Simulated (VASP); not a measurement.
# RbLuO2 (R-3m) in VASP: single point with r2SCAN

Aim: the single point of RbLuO2 with r2SCAN.

Program: VASP 6.6.1. These are calculated values, not measurements. Logs are shortened: lines on timing, memory, paths and dates and some standing lists are left out, and cuts for length are marked.

### Step 1. The cell of the first run

The structure is trigonal, space group R-3m (No. 166). Conventional cell: a = 3.400 Å, b = 3.400 Å, c = 19.462 Å, α = 90.00°, β = 90.00°, γ = 120.00°. Within 3.8 Å of Rb (site symmetry -3m) lie 6 O at 2.89 Å and 6 Rb at 3.40 Å and 6 Lu at 3.79 Å. Lu (site symmetry -3m) has 6 O at 2.26 Å within 3.0 Å. Within 3.0 Å of O (site symmetry 3m) lie 3 Lu at 2.26 Å and 3 Rb at 2.89 Å and 3 O at 2.99 Å.

### Step 2. Single point, r2SCAN

Input file POSCAR:

```
RbLuO2
1.0
    1.6999753744      0.9814810706      6.4873243726
   -1.6999753744      0.9814810706      6.4873243726
    0.0000000000     -1.9629626494      6.4873242957
Rb Lu O
1 1 2
Direct
    0.0000000000      0.0000000000      0.0000000000
    0.5000000000      0.5000000000      0.5000000000
    0.2245998549      0.2245998549      0.2245998549
    0.7754001451      0.7754001451      0.7754001451
```

Input file INCAR.step1:

```
SYSTEM = RbLuO2
  ALGO = Normal
  EDIFF = 1E-4
  ENCUT = 520
  GGA = PE
  ISMEAR = 0
  LASPH = .TRUE.
  LCHARG = .FALSE.
  LREAL = .FALSE.
  LWAVE = .TRUE.
  NBANDS = 31
  NELM = 100
  PREC = Accurate
  SIGMA = 0.05
```

Input file INCAR.step2:

```
SYSTEM = RbLuO2
  ALGO = Normal
  EDIFF = 1E-6
  ENCUT = 520
  ISIF = 2
  ISMEAR = 0
  ISTART = 1
  LASPH = .TRUE.
  LCHARG = .FALSE.
  LMIXTAU = .TRUE.
  LREAL = .FALSE.
  LWAVE = .FALSE.
  METAGGA = R2SCAN
  NBANDS = 31
  NELM = 100
  PREC = Accurate
  SIGMA = 0.05
```

Input file KPOINTS:

```
k-points
0
G
  8 8 8
  0 0 0
```

Potentials or basis: VASP PAW PBE potentials, release 64 (Rb_sv, Lu, O).

The run is started by

```
> cat potpaw_PBE.64/Rb_sv/POTCAR potpaw_PBE.64/Lu/POTCAR potpaw_PBE.64/O/POTCAR > POTCAR
> cp INCAR.step1 INCAR
> mpirun -np 1 vasp_std > vasp.out
> cp INCAR.step2 INCAR
> mpirun -np 1 vasp_std > vasp.out
```

OUTCAR:

```text
SYSTEM = RbLuO2
   EDIFF = 1E-6
   ENCUT = 520
   ISIF = 2
   ISMEAR = 0
   ISTART = 1
   LASPH = .TRUE.
   LREAL = .FALSE.
   METAGGA = R2SCAN
   NELM = 100
   PREC = Accurate

 ion  position               nearest neighbor table
   1  0.000  0.000  0.000-   4 2.89   3 2.89   4 2.89   4 2.89   3 2.89   3 2.89   2 3.79   2 3.79
                             2 3.79   2 3.79   2 3.79   2 3.79
   2  0.500  0.500  0.500-   3 2.26   4 2.26   3 2.26   3 2.26   4 2.26   4 2.26   1 3.79   1 3.79
                             1 3.79   1 3.79   1 3.79   1 3.79
   3  0.225  0.225  0.225-   2 2.26   2 2.26   2 2.26   1 2.89   1 2.89   1 2.89
   4  0.775  0.775  0.775-   2 2.26   2 2.26   2 2.26   1 2.89   1 2.89   1 2.89

  LATTYP: Found a trigonal (rhomboedric) cell.
 ALAT       =     6.7778019210
 COS(alpha) =     0.8741835257

  Lattice vectors:

 A1 = (   1.6999753744,   0.9814810706,   6.4873243726)
 A2 = (  -1.6999753744,   0.9814810706,   6.4873243726)
 A3 = (   0.0000000000,  -1.9629626494,   6.4873242957)

Analysis of symmetry for initial positions (statically):
=====================================================================
 Subroutine PRICEL returns:
 Original cell was already a primitive cell.

 Routine SETGRP: Setting up the symmetry group for a
 trigonal (rhombohedral) supercell.

 Subroutine GETGRP returns: Found 12 space group operations
 (whereof 12 operations were pure point group operations)
 out of a pool of 12 trial point group operations.

The static configuration has the point symmetry D_3d.

Analysis of symmetry for dynamics (positions and initial velocities):
=====================================================================
 Subroutine PRICEL returns:
 Original cell was already a primitive cell.

 Routine SETGRP: Setting up the symmetry group for a
 trigonal (rhombohedral) supercell.

 Subroutine GETGRP returns: Found 12 space group operations
 (whereof 12 operations were pure point group operations)
 out of a pool of 12 trial point group operations.

The dynamic configuration has the point symmetry D_3d.

 Subroutine INISYM returns: Found 12 space group operations
 (whereof 12 operations are pure point group operations),
 and found     1 'primitive' translations

----------------------------------------------------------------------------------------

                                     Primitive cell

  volume of cell :      64.9444

[... 91 lines left out ...]
   NELM   =    100;   NELMIN=  2; NELMDL=  0     # of ELM steps
   EDIFF  = 0.1E-05   stopping-criterion for ELM
   LREAL  =      F    real-space projection
   EDIFFG = 0.1E-04   stopping-criterion for IOM
   NSW    =      0    number of steps for IOM
   IBRION =     -1    ionic relax: 0-MD 1-quasi-New 2-CG
   NFREE  =      0    steps in history (QN), initial steepest desc. (CG)
   ISIF   =      2    stress and relaxation
   ISYM   =      2    0-nonsym 1-usesym 2-fastsym
   POTIM  = 0.5000    time-step for ionic-motion
   TEBEG  =    0.0;   TEEND  =   0.0 temperature during run
   PSTRESS=    0.0 pullay stress
   NELECT =      46.0000    total number of electrons
   NUPDOWN=      -1.0000    fix difference up-down
   EMIN   =  10.00;   EMAX   =-10.00  energy-range for DOS
   EFERMI =   0.00;   METHOD = LEGACY
   ISMEAR =     0;   SIGMA  =   0.05  broadening in eV -4-tet -1-fermi 0-gaus
   EFERMI_NEDOS =   21; number of points for ismear=-14 and -15
   IALGO  =     38    algorithm
   IMIX   =      4    mixing-type and parameters
     AMIX     =   0.40;   BMIX     =  1.00
     AMIX_MAG =   1.60;   BMIX_MAG =  1.00
  volume/ion in A,a.u.               =      16.24       109.57
  Fermi-wavevector in a.u.,A,eV,Ry     =   1.459308  2.757692 28.974690  2.129580
  Thomas-Fermi vector in A             =   2.575890
   LORBIT       =      0    0 simple, 1 ext, 2 COOP (PROOUT), +10 PAW based schemes
   METAGGA = R2SCAN    functional components
   LHFCALC =     F    Hartree Fock is set to
   AEXX    =    0.0000 exact exchange contribution
   IVDW    =     0    specifies the selected vdW correction
   LEPSILON=     F    determine dielectric tensor
   LRPA    =     F    only Hartree local field effects (RPA)
 non-spin polarized calculation
 Gauss-broadening in eV      SIGMA  =   0.05
  energy-cutoff  :      520.00
  volume of cell :       64.94
 maximum number of plane-waves:      1764
   NGX = 25   NGY = 25   NGZ = 25

 number of electron      45.9999995 magnetization

 Free energy of the ion-electron system (eV)
  ---------------------------------------------------
  ext. energy  EPLUGINS =         0.00000000
  ---------------------------------------------------
  free energy    TOTEN  =       -75.75949037 eV

  energy without entropy =      -75.75949037  energy(sigma->0) =      -75.75949037

 E-fermi :   1.5701     XC(G=0): -11.2165

 val. band max:        1.1657827507   @ k =   0.0000   0.0000   0.0000
 cond. band min:       4.9602306507   @ k =   0.5000   0.5000   0.0000
 fundamental gap:      3.7944479000
 Fermi energy:         1.5700566639

 k-point     1 :       0.0000    0.0000    0.0000
  band No.  band energies     occupation
      1     -53.5688      2.00000
      2     -25.8999      2.00000
      3     -23.9942      2.00000
      4     -23.4034      2.00000
      5     -23.4034      2.00000
      6     -16.1047      2.00000
[... 805 lines left out ...]
     30      10.1621      0.00000
     31      11.7138      0.00000

 [... further k-points ...]

------------------------ aborting loop because EDIFF is reached ----------------------------------------

  FORCE on cell =-STRESS in cart. coord.  units (eV):
  Direction    XX          YY          ZZ          XY          YZ          ZX
  --------------------------------------------------------------------------------------
  -------------------------------------------------------------------------------------
  Total        0.4283661      0.4283661      0.2883806      0.0000000      0.0000000     -0.0000000
  in kB       10.5677907     10.5677907      7.1143473      0.0000000      0.0000001     -0.0000000
  external PRESSURE =       9.4166429 kB  Pullay stress =       0.0000000 kB

 VOLUME and BASIS-vectors are now :
 -----------------------------------------------------------------------------
  energy-cutoff  :      520.00
  volume of cell :       64.94
      direct lattice vectors                 reciprocal lattice vectors
     1.699975374  0.981481071  6.487324373     0.294121908  0.169811361  0.051382256
    -1.699975374  0.981481071  6.487324373    -0.294121908  0.169811361  0.051382256
     0.000000000 -1.962962649  6.487324296     0.000000000 -0.339622726  0.051382243

 POSITION                                       TOTAL-FORCE (eV/Angst)
 -----------------------------------------------------------------------------------
      0.00000      0.00000      0.00000         0.000000      0.000000      0.000000
      0.00000     -0.00000      9.73099         0.000000      0.000000      0.000000
      0.00000     -0.00000      4.37116         0.000000     -0.000000      0.088609
      0.00000     -0.00000     15.09082         0.000000      0.000000     -0.088609
 -----------------------------------------------------------------------------------
    total drift:                                0.000000      0.000000      0.000000

  FREE ENERGIE OF THE ION-ELECTRON SYSTEM (eV)
  ---------------------------------------------------
  free  energy   TOTEN  =       -75.7594903657 eV

  energy  without entropy=      -75.7594903657  energy(sigma->0) =      -75.75949037
```

OSZICAR.step1:

```text
N       E                     dE             d eps       ncg     rms          rms(c)
DAV:   1     0.359624012086E+03    0.35962E+03   -0.20429E+04  5903   0.447E+03
DAV:   2     0.123271886240E+02   -0.34730E+03   -0.32218E+03  5262   0.677E+02
DAV:   3    -0.278255164238E+02   -0.40153E+02   -0.39530E+02  4800   0.139E+02
DAV:   4    -0.308467780561E+02   -0.30213E+01   -0.30098E+01  6789   0.315E+01
DAV:   5    -0.309015078843E+02   -0.54730E-01   -0.54712E-01  5287   0.372E+00    0.145E+01
DAV:   6    -0.260527862452E+02    0.48487E+01   -0.17322E+01  6064   0.538E+01    0.788E+00
DAV:   7    -0.260791991074E+02   -0.26413E-01   -0.25279E+00  6181   0.220E+01    0.483E+00
DAV:   8    -0.260375387870E+02    0.41660E-01   -0.10273E+00  6533   0.252E+01    0.167E+00
DAV:   9    -0.259813673707E+02    0.56171E-01   -0.32889E-01  6878   0.154E+01    0.547E-01
DAV:  10    -0.259878227027E+02   -0.64553E-02   -0.80675E-02  4690   0.159E+00    0.213E-01
DAV:  11    -0.259883388460E+02   -0.51614E-03   -0.21386E-03  5583   0.291E-01    0.519E-02
DAV:  12    -0.259883561347E+02   -0.17289E-04   -0.13658E-04  4168   0.661E-01
   1 F= -.25988356E+02 E0= -.25988356E+02  d E =-.270047E-19
```

It took 49 min on 1 thread of AMD EPYC 7R43 (Zen 3), shared host; peak memory 0.46 GiB.

What came out:

| Property | Result |
| --- | --- |
| Free energy | -75.7595 eV |
| Pressure | 0.9 GPa |
| Largest force | 0.089 eV/Å |
| Band gap on the k mesh | 3.79 eV (least direct gap 4.10 eV) |

Forces in eV/Å, atoms in the order of the input:
```
Rb   0.000  0.000  0.000
Lu   0.000  0.000  0.000
O    0.000  0.000  0.089
O    0.000  0.000 -0.089
```

Caveat: the PAW data sets were made with another functional, which shifts forces and pressure a little; spin-orbit coupling is left out, which moves the levels of the heavy elements. A k mesh can miss the band edges.
